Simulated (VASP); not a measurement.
# CrFeAs4 (P2/m) in VASP: single point with PBEsol

Aim: the single point of CrFeAs4 with PBEsol.

All numbers are computed with VASP 6.6.1; they aren't measurements. Logs are shortened: lines on timing, memory, paths and dates and some standing lists are left out, and cuts for length are marked.

## 1. The cell of the first run

Symmetry: P2/m, No. 10, monoclinic system. Conventional cell: a = 5.447 Å, b = 2.916 Å, c = 6.181 Å, α = 90.00°, β = 90.05°, γ = 90.00°. Within 3.3 Å of Cr (site symmetry 2/m) lie 6 As at 2.49 to 2.50 Å and 2 Cr at 2.92 Å. Fe (site symmetry 2/m) has 6 As at 2.38 to 2.39 Å and 2 Fe at 2.92 Å within 3.1 Å. Within 3.6 Å of As (site symmetry m) lie 2 Fe at 2.39 Å and 1 Cr at 2.50 Å and 11 As at 2.56 to 3.60 Å. As (site symmetry m) has 1 Fe at 2.38 Å and 2 Cr at 2.49 Å and 3 As at 2.55 to 2.92 Å within 3.1 Å.

## 2. Single point, PBEsol

The input, INCAR:

```
PREC = Accurate ; ENCUT = 520
EDIFF = 1E-6 ; ISMEAR = 0
SIGMA = 0.1 ; LREAL = False
LASPH = True ; NELM = 80
ALGO = Normal ; ISIF = 2
LWAVE = False ; LCHARG = False
GGA = PS ; NBANDS = 29
```

The input, KPOINTS:

```
regular mesh
0
Gamma
  8 12 6
```

The input, POSCAR:

```
CrFeAs4
1.0
    5.4467950000      0.0000000000      0.0000000000
    0.0000000000      2.9164360000      0.0000000000
   -0.0057190000      0.0000000000      6.1807370000
Cr Fe As
1 1 4
Direct
    0.5000000000      0.5000000000      0.5000000000
    0.0000000000      0.0000000000      0.0000000000
    0.3164000000      0.5000000000      0.1285030000
    0.6836000000      0.5000000000      0.8714970000
    0.8324170000      0.0000000000      0.3561900000
    0.1675830000      0.0000000000      0.6438100000
```

Potentials or basis: VASP PAW PBE potentials, release 64 (Cr_pv, Fe, As).

Run with:

```console
$ cat potpaw_PBE.64/Cr_pv/POTCAR potpaw_PBE.64/Fe/POTCAR potpaw_PBE.64/As/POTCAR > POTCAR
$ mpirun -np 1 vasp_std > vasp.out
```

OUTCAR:

```text
PREC = Accurate
   ENCUT = 520
   EDIFF = 1E-6
   ISMEAR = 0
   LREAL = False
   LASPH = True
   NELM = 80
   ISIF = 2
   GGA = PS

 ion  position               nearest neighbor table
   1  0.500  0.500  0.500-   5 2.49   6 2.49   5 2.49   6 2.49   3 2.50   4 2.50
   2  0.000  0.000  0.000-   5 2.38   6 2.38   3 2.39   4 2.39   3 2.39   4 2.39
   3  0.316  0.500  0.129-   2 2.39   2 2.39   1 2.50   4 2.56
   4  0.684  0.500  0.871-   2 2.39   2 2.39   1 2.50   3 2.56
   5  0.832  0.000  0.356-   2 2.38   1 2.49   1 2.49   6 2.55
   6  0.168  0.000  0.644-   2 2.38   1 2.49   1 2.49   5 2.55

  LATTYP: Found a simple monoclinic cell.
 ALAT       =     5.4467950000
 B/A-ratio  =     0.5354407500
 C/A-ratio  =     1.1347479841
 COS(beta)  =    -0.0009252938

  Lattice vectors:

 A1 = (   5.4467950000,   0.0000000000,   0.0000000000)
 A2 = (   0.0000000000,   2.9164360000,   0.0000000000)
 A3 = (  -0.0057190000,   0.0000000000,   6.1807370000)

Analysis of symmetry for initial positions (statically):
=====================================================================
 Subroutine PRICEL returns:
 Original cell was already a primitive cell.

 Routine SETGRP: Setting up the symmetry group for a
 simple monoclinic supercell.

 Subroutine GETGRP returns: Found  4 space group operations
 (whereof  4 operations were pure point group operations)
 out of a pool of  4 trial point group operations.

The static configuration has the point symmetry C_2h.

Analysis of symmetry for dynamics (positions and initial velocities):
=====================================================================
 Subroutine PRICEL returns:
 Original cell was already a primitive cell.

 Routine SETGRP: Setting up the symmetry group for a
 simple monoclinic supercell.

 Subroutine GETGRP returns: Found  4 space group operations
 (whereof  4 operations were pure point group operations)
 out of a pool of  4 trial point group operations.

The dynamic configuration has the point symmetry C_2h.

 Subroutine INISYM returns: Found  4 space group operations
 (whereof  4 operations are pure point group operations),
 and found     1 'primitive' translations

----------------------------------------------------------------------------------------

                                     Primitive cell

  volume of cell :      98.1824

  direct lattice vectors                    reciprocal lattice vectors
     5.446795000  0.000000000  0.000000000     0.183594205  0.000000000  0.000169879
     0.000000000  2.916436000  0.000000000     0.000000000  0.342884260  0.000000000
[... 98 lines left out ...]
   NFREE  =      0    steps in history (QN), initial steepest desc. (CG)
   ISIF   =      2    stress and relaxation
   ISYM   =      2    0-nonsym 1-usesym 2-fastsym
   POTIM  = 0.5000    time-step for ionic-motion
   TEBEG  =    0.0;   TEEND  =   0.0 temperature during run
   PSTRESS=    0.0 pullay stress
   NELECT =      40.0000    total number of electrons
   NUPDOWN=      -1.0000    fix difference up-down
   EMIN   =  10.00;   EMAX   =-10.00  energy-range for DOS
   EFERMI =   0.00;   METHOD = LEGACY
   ISMEAR =     0;   SIGMA  =   0.10  broadening in eV -4-tet -1-fermi 0-gaus
   EFERMI_NEDOS =   21; number of points for ismear=-14 and -15
   IALGO  =     38    algorithm
   IMIX   =      4    mixing-type and parameters
     AMIX     =   0.40;   BMIX     =  1.00
     AMIX_MAG =   1.60;   BMIX_MAG =  1.00
  volume/ion in A,a.u.               =      16.36       110.43
  Fermi-wavevector in a.u.,A,eV,Ry     =   1.213622  2.293414 20.039740  1.472879
  Thomas-Fermi vector in A             =   2.349069
   LORBIT       =      0    0 simple, 1 ext, 2 COOP (PROOUT), +10 PAW based schemes
   GGA     = PS    functional components
   LHFCALC =     F    Hartree Fock is set to
   AEXX    =    0.0000 exact exchange contribution
   IVDW    =     0    specifies the selected vdW correction
   LEPSILON=     F    determine dielectric tensor
   LRPA    =     F    only Hartree local field effects (RPA)
 non-spin polarized calculation
 Gauss-broadening in eV      SIGMA  =   0.10
  energy-cutoff  :      520.00
  volume of cell :       98.18
 maximum number of plane-waves:      2668
 NGX is ok and might be reduce to    42
   NGX = 21   NGY = 11   NGZ = 23

 number of electron      39.9999989 magnetization

 Free energy of the ion-electron system (eV)
  ---------------------------------------------------
  ext. energy  EPLUGINS =         0.00000000
  ---------------------------------------------------
  free energy    TOTEN  =       -40.52370637 eV

  energy without entropy =      -40.48598433  energy(sigma->0) =      -40.50484535

 E-fermi :   6.3097     XC(G=0): -11.4344

 val. band max:        6.3074917353   @ k =   0.2500   0.0833   0.5000
 cond. band min:       6.3100990033   @ k =   0.1250   0.4167   0.3333
 fundamental gap:      0.0026072680
 Fermi energy:         6.3097249582

 k-point     1 :       0.0000    0.0000    0.0000
  band No.  band energies     occupation
      1     -36.3891      2.00000
      2     -36.2182      2.00000
      3     -36.1426      2.00000
      4      -7.6557      2.00000
      5      -5.4140      2.00000
      6      -4.4584      2.00000
[... 757 lines left out ...]
     28      10.0523      0.00000
     29      10.6384      0.00000

 [... further k-points ...]

------------------------ aborting loop because EDIFF is reached ----------------------------------------

  FORCE on cell =-STRESS in cart. coord.  units (eV):
  Direction    XX          YY          ZZ          XY          YZ          ZX
  --------------------------------------------------------------------------------------
  -------------------------------------------------------------------------------------
  Total       -5.1499845     -5.5045907     -4.6477445      0.0000000      0.0000000      0.4557347
  in kB      -84.0393643    -89.8259598    -75.8436257      0.0000000      0.0000000      7.4368479
  external PRESSURE =     -83.2363166 kB  Pullay stress =       0.0000000 kB

 VOLUME and BASIS-vectors are now :
 -----------------------------------------------------------------------------
  energy-cutoff  :      520.00
  volume of cell :       98.18
      direct lattice vectors                 reciprocal lattice vectors
     5.446795000  0.000000000  0.000000000     0.183594205  0.000000000  0.000169879
     0.000000000  2.916436000  0.000000000     0.000000000  0.342884260  0.000000000
    -0.005719000  0.000000000  6.180737000     0.000000000  0.000000000  0.161793003

 POSITION                                       TOTAL-FORCE (eV/Angst)
 -----------------------------------------------------------------------------------
      2.72054      1.45822      3.09037         0.000000      0.000000     -0.000000
      0.00000      0.00000      0.00000         0.000000      0.000000     -0.000000
      1.72263      1.45822      0.79424        -0.099585      0.000000      0.267861
      3.71844      1.45822      5.38649         0.099585      0.000000     -0.267861
      4.53197      0.00000      2.20152        -0.723937      0.000000      0.184911
      0.90911      0.00000      3.97922         0.723937      0.000000     -0.184911
 -----------------------------------------------------------------------------------
    total drift:                               -0.000000     -0.000000     -0.000000

  FREE ENERGIE OF THE ION-ELECTRON SYSTEM (eV)
  ---------------------------------------------------
  free  energy   TOTEN  =       -40.5237063688 eV

  energy  without entropy=      -40.4859843295  energy(sigma->0) =      -40.50484535
```

stdout:

```text
POSCAR found type information on POSCAR CrFeAs
 POSCAR found :  3 types and       6 ions
 scaLAPACK will be used
 -----------------------------------------------------------------------------
|                                                                             |
|                                                                             |
|     You enforced a specific xc type in the INCAR file but a different       |
|     I HOPE YOU KNOW WHAT YOU ARE DOING!                                     |
|                                                                             |
 -----------------------------------------------------------------------------

 LDA part: xc-table for (Slater+PW92), standard interpolation
 POSCAR, INCAR and KPOINTS ok, starting setup
 FFT: planning ... GRIDC
 FFT: planning ... GRID_SOFT
 FFT: planning ... GRID
 WAVECAR not read
 entering main loop
```

Wall time 8.2 min (1 thread of Intel Xeon Platinum 8488C (Sapphire Rapids), shared host); peak memory 0.6 GiB.

Results:

```
Free energy            : -40.5237 eV
Pressure               : -8.3 GPa
Largest force          : 0.747 eV/Å
Band gap on the k mesh : zero (bands 20 and 21 overlap by 0.60 eV)
```

Forces in eV/Å, atoms in the order of the input:
```
Cr   0.000  0.000  0.000
Fe   0.000  0.000  0.000
As  -0.100  0.000  0.268
As   0.100  0.000 -0.268
As  -0.724  0.000  0.185
As   0.724  0.000 -0.185
```

Stress tensor (GPa, compression positive):
```
-8.40  0.00  0.74
 0.00 -8.98  0.00
 0.74  0.00 -7.58
```

Caveat: the cell stands under tension; the PAW data sets were made with another functional, which shifts forces and pressure a little; the run has no spin polarisation.
